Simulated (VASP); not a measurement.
# YTe in VASP: further runs

YTe is run at these levels: PBEsol; tasks: single point.

Program: VASP 6.6.1. These are calculated values, not measurements. Logs are shortened: lines on timing, memory, paths and dates and some standing lists are left out, and cuts for length are marked.

## Step 1: The cell of the first run

It takes space group Fm-3m (No. 225, cubic). The conventional cell has a = 5.851 Å, b = 5.851 Å, c = 5.851 Å, α = 90.00°, β = 90.00°, γ = 90.00°. Y (site symmetry m-3m) has 6 Te at 2.93 Å within 3.9 Å. Within 3.9 Å of Te (site symmetry m-3m) lie 6 Y at 2.93 Å.

## Step 2: Single point, PBEsol (strain -0.040 along x and y, -0.040 along z)

INCAR

```
SYSTEM = YTe
ALGO = Normal ; EDIFF = 1E-6
ENCUT = 520 ; GGA = PS
ISIF = 2 ; ISMEAR = 0
LASPH = .TRUE. ; LCHARG = .TRUE.
LELF = .TRUE. ; LREAL = .FALSE.
LVHAR = .TRUE. ; LWAVE = .FALSE.
NBANDS = 16 ; NELM = 80
PREC = Accurate ; SIGMA = 0.15
```

KPOINTS

```
k-points
0
G
  14 14 14
  0 0 0
```

POSCAR

```
YTe
1.0
    0.0000000000      2.9256000000      2.9256000000
    2.9256000000      0.0000000000      2.9256000000
    2.9256000000      2.9256000000      0.0000000000
Y Te
1 1
Direct
    0.0000000000      0.0000000000      0.0000000000
    0.5000000000      0.5000000000      0.5000000000
```

Potentials or basis: VASP PAW PBE potentials, release 64 (Y_sv, Te).

Launch:

```
$ cat potpaw_PBE.64/Y_sv/POTCAR potpaw_PBE.64/Te/POTCAR > POTCAR
$ mpirun -np 1 vasp_std > vasp.out
```

OUTCAR:

```text
SYSTEM = YTe
   EDIFF = 1E-6
   ENCUT = 520
   GGA = PS
   ISIF = 2
   ISMEAR = 0
   LASPH = .TRUE.
   LREAL = .FALSE.
   NELM = 80
   PREC = Accurate

 ion  position               nearest neighbor table
   1  0.000  0.000  0.000-   2 2.93   2 2.93   2 2.93   2 2.93   2 2.93   2 2.93
   2  0.500  0.500  0.500-   1 2.93   1 2.93   1 2.93   1 2.93   1 2.93   1 2.93

  LATTYP: Found a face centered cubic cell.
 ALAT       =     5.8512000000

  Lattice vectors:

 A1 = (   0.0000000000,   2.9256000000,   2.9256000000)
 A2 = (   2.9256000000,   0.0000000000,   2.9256000000)
 A3 = (   2.9256000000,   2.9256000000,   0.0000000000)

Analysis of symmetry for initial positions (statically):
=====================================================================
 Subroutine PRICEL returns:
 Original cell was already a primitive cell.

 Routine SETGRP: Setting up the symmetry group for a
 face centered cubic supercell.

 Subroutine GETGRP returns: Found 48 space group operations
 (whereof 48 operations were pure point group operations)
 out of a pool of 48 trial point group operations.

The static configuration has the point symmetry O_h .

Analysis of symmetry for dynamics (positions and initial velocities):
=====================================================================
 Subroutine PRICEL returns:
 Original cell was already a primitive cell.

 Routine SETGRP: Setting up the symmetry group for a
 face centered cubic supercell.

 Subroutine GETGRP returns: Found 48 space group operations
 (whereof 48 operations were pure point group operations)
 out of a pool of 48 trial point group operations.

The dynamic configuration has the point symmetry O_h .

 Subroutine INISYM returns: Found 48 space group operations
 (whereof 48 operations are pure point group operations),
 and found     1 'primitive' translations

----------------------------------------------------------------------------------------

                                     Primitive cell

  volume of cell :      50.0812

  direct lattice vectors                    reciprocal lattice vectors
     0.000000000  2.925600000  2.925600000    -0.170905113  0.170905113  0.170905113
     2.925600000  0.000000000  2.925600000     0.170905113 -0.170905113  0.170905113
     2.925600000  2.925600000  0.000000000     0.170905113  0.170905113 -0.170905113

  length of vectors
     4.137423198  4.137423198  4.137423198     0.296016340  0.296016340  0.296016340

  position of ions in fractional coordinates (direct lattice)
     0.000000000  0.000000000  0.000000000
     0.500000000  0.500000000  0.500000000

  ion indices of the primitive-cell ions
   primitive index   ion index
                 1           1
                 2           2

----------------------------------------------------------------------------------------

 KPOINTS: k-points

Automatic generation of k-mesh.
 Grid dimensions read from file:
 generate k-points for:   14   14   14

 Generating k-lattice:

  Cartesian coordinates                     Fractional coordinates (reciprocal lattice)
    -0.012207508  0.012207508  0.012207508     0.071428571  0.000000000  0.000000000
     0.012207508 -0.012207508  0.012207508     0.000000000  0.071428571  0.000000000
     0.012207508  0.012207508 -0.012207508     0.000000000  0.000000000  0.071428571

  Length of vectors
     0.021144024  0.021144024  0.021144024

  Shift w.r.t. Gamma in fractional coordinates (k-lattice)
     0.000000000  0.000000000  0.000000000

 Subroutine IBZKPT returns following result:
 ===========================================

 Found    104 irreducible k-points:

 Following reciprocal coordinates:
            Coordinates               Weight
  0.000000  0.000000  0.000000      1.000000
  0.071429  0.000000  0.000000      8.000000
  0.142857  0.000000  0.000000      8.000000
  0.214286  0.000000  0.000000      8.000000
  0.285714  0.000000  0.000000      8.000000
  0.357143  0.000000  0.000000      8.000000
[... 16 lines left out ...]
  0.214286  0.142857  0.000000     24.000000
  0.285714  0.142857  0.000000     24.000000
 [... further k-points ...]
   k-points           NKPTS =    104   k-points in BZ     NKDIM =    104   number of bands    NBANDS=     16
   number of dos      NEDOS =    301   number of ions     NIONS =      2
   total plane-waves  NPLWV =  32768
   dimension x,y,z NGX =    32 NGY =   32 NGZ =   32
   dimension x,y,z NGXF=    64 NGYF=   64 NGZF=   64
   ions per type =               1   1
   NGX,Y,Z   is equivalent  to a cutoff of  12.86, 12.86, 12.86 a.u.
   NGXF,Y,Z  is equivalent  to a cutoff of  25.72, 25.72, 25.72 a.u.
 SYSTEM =  YTe
   PREC   = accura    normal or accurate (medium, high low for compatibility)
   ISTART =      0    job   : 0-new  1-cont  2-samecut
   ICHARG =      2    charge: 1-file 2-atom 10-const
   ISPIN  =      1    spin polarized calculation?
   LNONCOLLINEAR =      F non collinear calculations
   LSORBIT =      F    spin-orbit coupling
   LASPH  =      T    aspherical Exc in radial PAW
   ENCUT  =  520.0 eV  38.22 Ry    6.18 a.u.   7.69  7.69  7.69*2*pi/ulx,y,z
   NELM   =     80;   NELMIN=  2; NELMDL= -5     # of ELM steps
   EDIFF  = 0.1E-05   stopping-criterion for ELM
   LREAL  =      F    real-space projection
   EDIFFG = 0.1E-04   stopping-criterion for IOM
   NSW    =      0    number of steps for IOM
   IBRION =     -1    ionic relax: 0-MD 1-quasi-New 2-CG
   NFREE  =      0    steps in history (QN), initial steepest desc. (CG)
   ISIF   =      2    stress and relaxation
   ISYM   =      2    0-nonsym 1-usesym 2-fastsym
   POTIM  = 0.5000    time-step for ionic-motion
   TEBEG  =    0.0;   TEEND  =   0.0 temperature during run
   PSTRESS=    0.0 pullay stress
   NELECT =      17.0000    total number of electrons
   NUPDOWN=      -1.0000    fix difference up-down
   EMIN   =  10.00;   EMAX   =-10.00  energy-range for DOS
   EFERMI =   0.00;   METHOD = LEGACY
   ISMEAR =     0;   SIGMA  =   0.15  broadening in eV -4-tet -1-fermi 0-gaus
   EFERMI_NEDOS =   21; number of points for ismear=-14 and -15
   IALGO  =     38    algorithm
   IMIX   =      4    mixing-type and parameters
     AMIX     =   0.40;   BMIX     =  1.00
     AMIX_MAG =   1.60;   BMIX_MAG =  1.00
  volume/ion in A,a.u.               =      25.04       168.98
  Fermi-wavevector in a.u.,A,eV,Ry     =   1.142000  2.158068 17.744236  1.304165
  Thomas-Fermi vector in A             =   2.278699
   LORBIT       =      0    0 simple, 1 ext, 2 COOP (PROOUT), +10 PAW based schemes
   GGA     = PS    functional components
   LHFCALC =     F    Hartree Fock is set to
   AEXX    =    0.0000 exact exchange contribution
   IVDW    =     0    specifies the selected vdW correction
   LEPSILON=     F    determine dielectric tensor
   LRPA    =     F    only Hartree local field effects (RPA)
 non-spin polarized calculation
 Gauss-broadening in eV      SIGMA  =   0.15
  energy-cutoff  :      520.00
  volume of cell :       50.08
 maximum number of plane-waves:      1369
   NGX = 15   NGY = 15   NGZ = 15

 number of electron      17.0000001 magnetization

 Free energy of the ion-electron system (eV)
  ---------------------------------------------------
  ext. energy  EPLUGINS =         0.00000000
  ---------------------------------------------------
  free energy    TOTEN  =       -12.91866116 eV

  energy without entropy =      -12.90593145  energy(sigma->0) =      -12.91229631

 E-fermi :   7.9432     XC(G=0): -10.5843

 val. band max:        7.9406701186   @ k =   0.1429   0.0000   0.0000
 cond. band min:       7.9508259290   @ k =   0.3571   0.1429   0.0714
 fundamental gap:      0.0101558103
 Fermi energy:         7.9431948867

 k-point     1 :       0.0000    0.0000    0.0000
  band No.  band energies     occupation
      1     -35.3254      2.00000
      2     -15.3914      2.00000
      3     -15.3914      2.00000
      4     -15.3914      2.00000
      5      -5.7394      2.00000
      6       5.9667      2.00000
[... 8 lines left out ...]
     15      13.1417      0.00000
     16      19.5056      0.00000

 k-point     2 :       0.0714    0.0000    0.0000
  band No.  band energies     occupation
      1     -35.3247      2.00000
      2     -15.4047      2.00000
      3     -15.3917      2.00000
      4     -15.3917      2.00000
      5      -5.6775      2.00000
      6       5.4784      2.00000
[... 8 lines left out ...]
     15      13.3605      0.00000
     16      18.3085      0.00000

 k-point     3 :       0.1429    0.0000    0.0000
  band No.  band energies     occupation
      1     -35.3228      2.00000
      2     -15.4417      2.00000
      3     -15.3927      2.00000
      4     -15.3927      2.00000
      5      -5.4986      2.00000
      6       4.5301      2.00000
[... 8 lines left out ...]
     15      13.9412      0.00000
     16      17.1075      0.00000

 k-point     4 :       0.2143    0.0000    0.0000
  band No.  band energies     occupation
      1     -35.3200      2.00000
      2     -15.4942      2.00000
      3     -15.3941      2.00000
      4     -15.3941      2.00000
      5      -5.2238      2.00000
      6       3.5275      2.00000
[... 8 lines left out ...]
     15      14.5501      0.00000
     16      16.5183      0.00000
[... 324 lines left out ...]
 k-point    22 :       0.1429    0.1429    0.0000
  band No.  band energies     occupation
      1     -35.3219      2.00000
      2     -15.4337      2.00000
      3     -15.4050      2.00000
      4     -15.4050      2.00000
      5      -5.4405      2.00000
      6       3.9981      2.00000
[... 8 lines left out ...]
     15      14.1987      0.00000
     16      16.9601      0.00000

 k-point    23 :       0.2143    0.1429    0.0000
  band No.  band energies     occupation
      1     -35.3198      2.00000
      2     -15.4666      2.00000
      3     -15.4109      2.00000
      4     -15.4067      2.00000
      5      -5.2635      2.00000
      6       3.4270      2.00000
[... 8 lines left out ...]
     15      14.7582      0.00000
     16      15.8582      0.00000

 k-point    24 :       0.2857    0.1429    0.0000
  band No.  band energies     occupation
      1     -35.3170      2.00000
      2     -15.5132      2.00000
      3     -15.4150      2.00000
      4     -15.4077      2.00000
      5      -5.0156      2.00000
      6       2.8516      2.00000
[... 8 lines left out ...]
     15      15.2725      0.00000
     16      15.4562      0.00000

 [... further k-points ...]

------------------------ aborting loop because EDIFF is reached ----------------------------------------

  FORCE on cell =-STRESS in cart. coord.  units (eV):
  Direction    XX          YY          ZZ          XY          YZ          ZX
  --------------------------------------------------------------------------------------
  -------------------------------------------------------------------------------------
  Total        3.2083599      3.2083599      3.2083599     -0.0000000      0.0000000     -0.0000000
  in kB      102.6405139    102.6405139    102.6405139     -0.0000000      0.0000000     -0.0000000
  external PRESSURE =     102.6405139 kB  Pullay stress =       0.0000000 kB

 VOLUME and BASIS-vectors are now :
 -----------------------------------------------------------------------------
  energy-cutoff  :      520.00
  volume of cell :       50.08
      direct lattice vectors                 reciprocal lattice vectors
     0.000000000  2.925600000  2.925600000    -0.170905113  0.170905113  0.170905113
     2.925600000  0.000000000  2.925600000     0.170905113 -0.170905113  0.170905113
     2.925600000  2.925600000  0.000000000     0.170905113  0.170905113 -0.170905113

 POSITION                                       TOTAL-FORCE (eV/Angst)
 -----------------------------------------------------------------------------------
      0.00000      0.00000      0.00000        -0.000000     -0.000000      0.000000
      2.92560      2.92560      2.92560         0.000000      0.000000     -0.000000
 -----------------------------------------------------------------------------------
    total drift:                                0.000000     -0.000000     -0.000000

  FREE ENERGIE OF THE ION-ELECTRON SYSTEM (eV)
  ---------------------------------------------------
  free  energy   TOTEN  =       -12.9186611640 eV

  energy  without entropy=      -12.9059314549  energy(sigma->0) =      -12.91229631
```

Wall time 29 s (1 thread of Intel Xeon 6975P-C (Granite Rapids), shared host); peak memory 0.25 GiB.

What came out:

```
Free energy            : -12.9187 eV
Pressure               : 10.3 GPa
Band gap on the k mesh : zero (an odd number of electrons rules out a gap without spin polarisation)
```

Caveat: the cell differs from its parent crystal (strain -0.040 along x and y, -0.040 along z); the cell stands under pressure; the PAW data sets were made with another functional, which shifts forces and pressure a little; spin-orbit coupling is left out, which moves the levels of the heavy elements.

[end of part 1 of 2]

The gap in the log of VASP goes by the Fermi energy; the results here count the filled bands.